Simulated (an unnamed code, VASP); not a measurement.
# SnO2: VASP beside the unnamed code, part 2 of 2

One calculation is typed for both programs; each brings its own data sets. How far apart do they land? The cell is taken from a series of runs on this material, whose earlier steps may have relaxed, scaled, displaced or heated it; both programs get it as it stands.

VASP 6.6.1 and the unnamed code.

So far: The structure; VASP: relaxation of cell and atoms, PBEsol.

### 3. The unnamed code: relaxation of cell and atoms, PBEsol

Level of this step: the unnamed code beside VASP: Kohn-Sham DFT, plane waves, PBEsol (unnamed code).

The unnamed code runs on its PAW soft_1 files.

The same cell, functional and mesh now go to the unnamed code.

Contents of input.yaml:

```yaml
crystal:
  lattice:
    - [5.1114958006, 0.0, 0.0]
    - [0.0, 5.1114958006, 0.0]
    - [0.0, 0.0, 5.1114958006]
  atoms:
    - { symbol: Sn, position: [0.0, 0.5, 0.5] }
    - { symbol: Sn, position: [0.5, 0.5, 0.0] }
    - { symbol: Sn, position: [0.5, 0.0, 0.5] }
    - { symbol: Sn, position: [0.0, 0.0, 0.0] }
    - { symbol: O, position: [0.3392684717, 0.1607315283, 0.8392684717] }
    - { symbol: O, position: [0.1607315283, 0.8392684717, 0.3392684717] }
    - { symbol: O, position: [0.8392684717, 0.3392684717, 0.1607315283] }
    - { symbol: O, position: [0.6607315283, 0.6607315283, 0.6607315283] }
    - { symbol: O, position: [0.3392684717, 0.3392684717, 0.3392684717] }
    - { symbol: O, position: [0.1607315283, 0.6607315283, 0.8392684717] }
    - { symbol: O, position: [0.8392684717, 0.1607315283, 0.6607315283] }
    - { symbol: O, position: [0.6607315283, 0.8392684717, 0.1607315283] }
kpoints:
  mp_grid: { grid: [6, 6, 6] }
hamiltonian:
  xc: pbesol
  pseudopotentials: { kind: paw, paw: { folder: soft_1 }, xc_functional: pbe }
scf:
  occupations: { method: fixed }
output:
  forces: true
  stress: true
  eigenvalues: true
basis:
  ecutwfc: 600.0
relax:
  adjacent_minimum: "off"
  f_tol: 0.001
  max_steps: 60
  cell: { stress_tol: 0.01 }
```

Launch:

```bash
dft run input.yaml --threads 8 --pin off --max-ram 16384MiB --backend cpu --events-out ev --progress --plain --runs-dir out
```

Numbers of over 12 decimals in the logs are rounded to 6 here.

Log:

```text
Engine: dft, aarch64-unknown-linux-gnu
Pseudopotentials: kind: paw
Pseudopotential: Sn, paw, valence charge 14, recommended cutoff 420 eV (normal), soft_1/Sn.paw
Pseudopotential: O, paw, valence charge 6, recommended cutoff 420 eV (normal), soft_1/O.paw
Functional definition: PBEsol
  exchange = pbesol_x
  correlation = pbesol_c
Crystal: 12 atoms, lattice volume = 133.550 Å³
Basis set: ecut = 600 eV, 4457 PW (Γ), exchange–correlation on 90×90×90 points (8 copies of the dense FFT grid, shifted against one another)
Bands: 64, of which v1, the nominal top of the filled ones, is band 52 counted from 1 (51 counted from 0)
Symmetry: 24 space group operations
Space group: Pa-3 (ITA 205), of the structure as read, at distance tolerance 5.1e-5 Å
k-points: 24 of 216
Non-local potential: Sn, projectors of the file, l = 0: 2, l = 1: 2, l = 2: 2, l = 3: 1
Non-local potential: O, projectors of the file, l = 0: 2, l = 1: 2, l = 2: 1
PAW form: soft (Blöchl's): semilocal exchange-correlation on the pseudo side does not see the compensation charge
PAW frozen core: Sn, regenerated for the run's functional, and the local potential with it (the file was generated under x = pbe(κ = 0.804, μ = 0.219515), c = pbe(β = 0.066725))
PAW frozen core: O, regenerated for the run's functional, and the local potential with it (the file was generated under x = pbe(κ = 0.804, μ = 0.219515), c = pbe(β = 0.066725))
PAW one-centre angular grid: Sn, 590 points (default); XC on 64 Gauss nodes
PAW one-centre angular grid: O, 110 points (default); XC on 64 Gauss nodes
Initial density: superposition of atomic densities (chi_scale 0.1, normalization cell, long waves kept (reshape's long-wave potential 0.00 eV rms))
Initial wavefunctions: pseudopotential atomic-orbital guess
Functional: x = pbesol(κ = 0.804, μ = 0.123457), c = pbesol(β = 0.046)
SCF iter   1: F=—  HF=-28286.551414 eV  |F-HF|=—  |Δ(HF+E_count)|=         —  Δρ=7.07e-2  dr2=4.69e0  ethr=3.10e-3  ⟨swp⟩=4.0  Hψ=5709  notcnv=0  defer=209
preconditioner: auto → Resta (q_TF=auto, 2.617 Å⁻¹)  ε∞=3.8  [insulator: Δε(μ)=1.182 eV  Ē_g=19.591 eV  n_scr=32 (ndim 8)  ℏωp=32.8 eV  f_vac=0.000  ε∞_Penn≈3.8]
SCF iter   2: F=—  HF=-28285.657709 eV  |F-HF|=—  |Δ(HF+E_count)|=   8.94e-1  Δρ=3.60e-2  dr2=8.65e-1  ethr=3.10e-3  ⟨swp⟩=3.0  Hψ=3080  notcnv=0  defer=198
SCF iter   3: F=—  HF=-28285.534569 eV  |F-HF|=—  |Δ(HF+E_count)|=   1.23e-1  Δρ=1.02e-2  dr2=1.18e-1  ethr=8.32e-4  ⟨swp⟩=3.0  Hψ=1978  notcnv=0  defer=215
SCF iter   4: F=—  HF=-28285.521447 eV  |F-HF|=—  |Δ(HF+E_count)|=   1.31e-2  Δρ=1.87e-3  dr2=2.78e-3  ethr=1.13e-4  ⟨swp⟩=2.1  Hψ=2011  notcnv=0  defer=227
SCF iter   5: F=—  HF=-28285.523438 eV  |F-HF|=—  |Δ(HF+E_count)|=   1.99e-3  Δρ=6.18e-4  dr2=2.80e-4  ethr=2.67e-6  ⟨swp⟩=2.8  Hψ=2574  notcnv=0  defer=228
SCF iter   6: F=—  HF=-28285.523679 eV  |F-HF|=—  |Δ(HF+E_count)|=   2.41e-4  Δρ=6.42e-5  dr2=4.11e-6  ethr=2.70e-7  ⟨swp⟩=2.0  Hψ=1924  notcnv=0  defer=196
SCF iter   7: F=—  HF=-28285.523633 eV  |F-HF|=—  |Δ(HF+E_count)|=   4.58e-5  Δρ=9.53e-6  dr2=1.13e-7  ethr=3.96e-9  ⟨swp⟩=2.1  Hψ=2194  notcnv=0  defer=176
SCF iter   8: F=-28285.523633 eV  HF=-28285.523633 eV  |F-HF|=4.15e-10  |Δ(HF+E_count)|=   4.88e-8  Δρ=1.62e-6  dr2=2.53e-9  ethr=9.62e-11  ⟨swp⟩=13.0  Hψ=7756  notcnv=0
SCF 1 converged in 8 iterations: F = -28285.523633 eV  dr2 = 2.53e-9
  greatest PAW one-centre occupation: 0.996 electrons in one spin orbital (limit 2), on the Sn atom at site 3 (counted from 0), in its partial waves of l = 2
relax step   1: F+E_penalty+E_count = -28285.52363314 eV  Δ(F+E_penalty+E_count) = +0.000e0 eV  max|allowed force component| = 2.697e-4 eV/Å  Δτ_max = 0.0000 Å  P = -0.013 GPa  Ω = 133.550 Å³  (8 SCF iters, dr2 threshold 1.00e-7 eV, accepted)
[...]
relax step   2: F+E_penalty+E_count = -28285.52363487 eV  Δ(F+E_penalty+E_count) = -1.723e-6 eV  max|allowed force component| = 5.956e-5 eV/Å  Δτ_max = 0.0001 Å  P = -0.000 GPa  Ω = 133.541 Å³  energy of the carried Pulay correction = +1.040e-6 eV  (4 SCF iters, dr2 threshold 4.19e-10 eV, accepted)
[...]
relax step   3: F+E_penalty+E_count = -28285.52363137 eV  Δ(F+E_penalty+E_count) = +3.493e-6 eV  max|allowed force component| = 5.861e-5 eV/Å  Δτ_max = 0.0000 Å  P = -0.000 GPa  Ω = 133.541 Å³  stress off target by 2.32e-4 GPa  SCF on the basis re-selected at this cell (its energy is not comparable with the rows above)  (7 SCF iters)
basis re-selected at this cell: Δ(F+E_penalty+E_count) = +3.493e-6 eV, ΔP = -0.000 GPa vs the last step (what re-selecting the basis moved, of the pressure what is left beyond the Pulay correction that the steps carried, after the strain that the cell walked since its last selection, with what the two solves' SCF thresholds leave and, on support functions, any second-order correction that the steps lacked; it is no m [...]
SCF converged after 7 iterations
Free energy (F): -28285.523631 eV
Harris-Foulkes:  -28285.523631 eV  (|F-HF|=1.09e-11)
Internal energy: -28285.523631 eV  (E = F + TS)
E sigma→0 (E₀):  -28285.523631 eV
Fermi energy:    10.558150 eV
--- Per-component energies (eV) ---
  E_band       = -105.036341
  E_kinetic    = 2030.518510
  E_local      = -5446.300496  (includes V_loc(G=0)·N_el)
  E_nonlocal   = 1011.824558
  E_hartree    = 2504.527277
  E_xc         = -1061.444701
  E_vxc        = -1045.423560  (∫ρ·V_xc dr)
  E_paw        = -18457.523517  (= ΣΔE_a)
  E_vpaw       = -1664.711652  (= ΣTr[D̂ρ^β])
  E_aug_tail   = 0.001724  (compensation charges beyond the density's cutoff)
  E_ewald      = -8868.548648
  E_core_change = 1.421661  (= ΣΔE_core)
  E_smearing   = -0.000000  (= −TS)
  E_closure    = -0.000000  (closes the sum)
  Σ components = -28285.523631   (vs F -28285.523631, Δ=0.00e0)
--- Forces (eV/Å), atoms counted from 1 ---
  atom   1  Sn    -0.00000000    -0.00000000     0.00000000
  atom   2  Sn     0.00000000     0.00000000     0.00000000
  atom   3  Sn     0.00000000     0.00000000     0.00000000
  atom   4  Sn     0.00000000     0.00000000    -0.00000000
  atom   5  O      0.00005861    -0.00005861     0.00005861
  atom   6  O     -0.00005861     0.00005861     0.00005861
  atom   7  O      0.00005861     0.00005861    -0.00005861
  atom   8  O     -0.00005861    -0.00005861    -0.00005861
  atom   9  O      0.00005861     0.00005861     0.00005861
  atom  10  O     -0.00005861    -0.00005861     0.00005861
  atom  11  O      0.00005861    -0.00005861    -0.00005861
  atom  12  O     -0.00005861     0.00005861    -0.00005861
  max |Σ_I F_I| component: 1.39e-17 eV/Å
--- Stress (GPa, compression-positive) ---
       -0.000232       0.000000       0.000000
        0.000000      -0.000232       0.000000
        0.000000       0.000000      -0.000232
  P = ⅓ Tr σ = -0.0002 GPa (-0.002 kbar)
--- Band table (eV; the first three rows and the last of 24) ---
  k-point 0: bands = [... 48 lower, 10.2663, 10.4773, 10.4773, 10.4773, 11.4060, 16.6170, 16.6170, 16.6170, ... 8 higher]
  k-point 1: bands = [... 48 lower, 10.1461, 10.3562, 10.4401, 10.4975, 12.1742, 16.1695, 16.2503, 16.4649, ... 8 higher]
  k-point 2: bands = [... 48 lower, 9.9320, 10.2851, 10.4836, 10.5350, 13.3559, 15.4718, 15.6640, 16.0579, ... 8 higher]
  k-point 23: bands = [... 48 lower, 9.9030, 9.9030, 9.9030, 9.9030, 15.8666, 15.8666, 15.8666, 15.8666, ... 8 higher]
--- Relaxed structure (2 steps of the walk, 2 accepted, 1 SCFs on fresh bases) ---
  F+E_penalty+E_count = -28285.52363137 eV   max|allowed force component| = 5.861e-5 eV/Å   (the final SCF, on the basis selected at the relaxed cell)
  cell:  # Å, volume = 133.5412 Å³
    - [5.111384, 0, 0.0]
    - [0, 5.111384, 0.0]
    - [0.0, 0.0, 5.111384]
  atoms:
    - { symbol: Sn, position: [0, 0.5, 0.5] }
    - { symbol: Sn, position: [0.5, 0.5, 0] }
    - { symbol: Sn, position: [0.5, 0, 0.5] }
    - { symbol: Sn, position: [0, 0, 0.0] }
    - { symbol: O, position: [0.339284, 0.160716, 0.839284] }
    - { symbol: O, position: [0.160716, 0.839284, 0.339284] }
    - { symbol: O, position: [0.839284, 0.339284, 0.160716] }
    - { symbol: O, position: [0.660716, 0.660716, 0.660716] }
    - { symbol: O, position: [0.339284, 0.339284, 0.339284] }
    - { symbol: O, position: [0.160716, 0.660716, 0.839284] }
    - { symbol: O, position: [0.839284, 0.160716, 0.660716] }
    - { symbol: O, position: [0.660716, 0.839284, 0.160716] }
```

Elapsed: 13 s, on 8 threads of Arm Neoverse V1, shared host; peak memory 1 GiB.

Reading the cycles: dr2 is the Hartree energy of the density residual (eV), the measure of convergence; HF is the Harris–Foulkes estimate of the energy, which meets the free energy F at convergence.

### 4. Differences

Known differences besides the potentials themselves: fixed occupations in the unnamed code, narrow Gaussian smearing in VASP; the unnamed code makes its cores anew for this functional, VASP keeps those of its PBE data sets; the unnamed code adds a Pulay correction to the stress that steers its cell, VASP none. Total energies have different zeros and are not compared.

The two programs side by side:

```tsv
quantity	unnamed code	VASP	difference
volume (Å³)	133.54	133.92	-0.28 %
edge a after relaxation, in the typed setting (Å)	5.111	5.116	-0.09 %
```

### 5. Outcome

- difference in volume (relaxation of cell and atoms, PBEsol): -0.28 %

In words: The difference in volume is -0.28 % (relaxation of cell and atoms, PBEsol), within the 1.2 % picked in this series as the mark of a large difference, as far as the stopping tolerances let one tell. How closely two codes agree says nothing of how well the functional describes the real material.

[Lines on the potential files, build, host, timing and source positions are cut from VASP's logs without a mark.]

[Logs are printed without paths, hosts, clocks, repeated set-up lines and the standing remarks that a program may print on its own settings, such as how far it seeks lower states.]

[Hosts, paths, dates, database ids (printed as entryN), source tags and the programs' standing remarks are cut or masked in the printed files.]

[VASP runs that did not converge can be left out without a line of their own.]
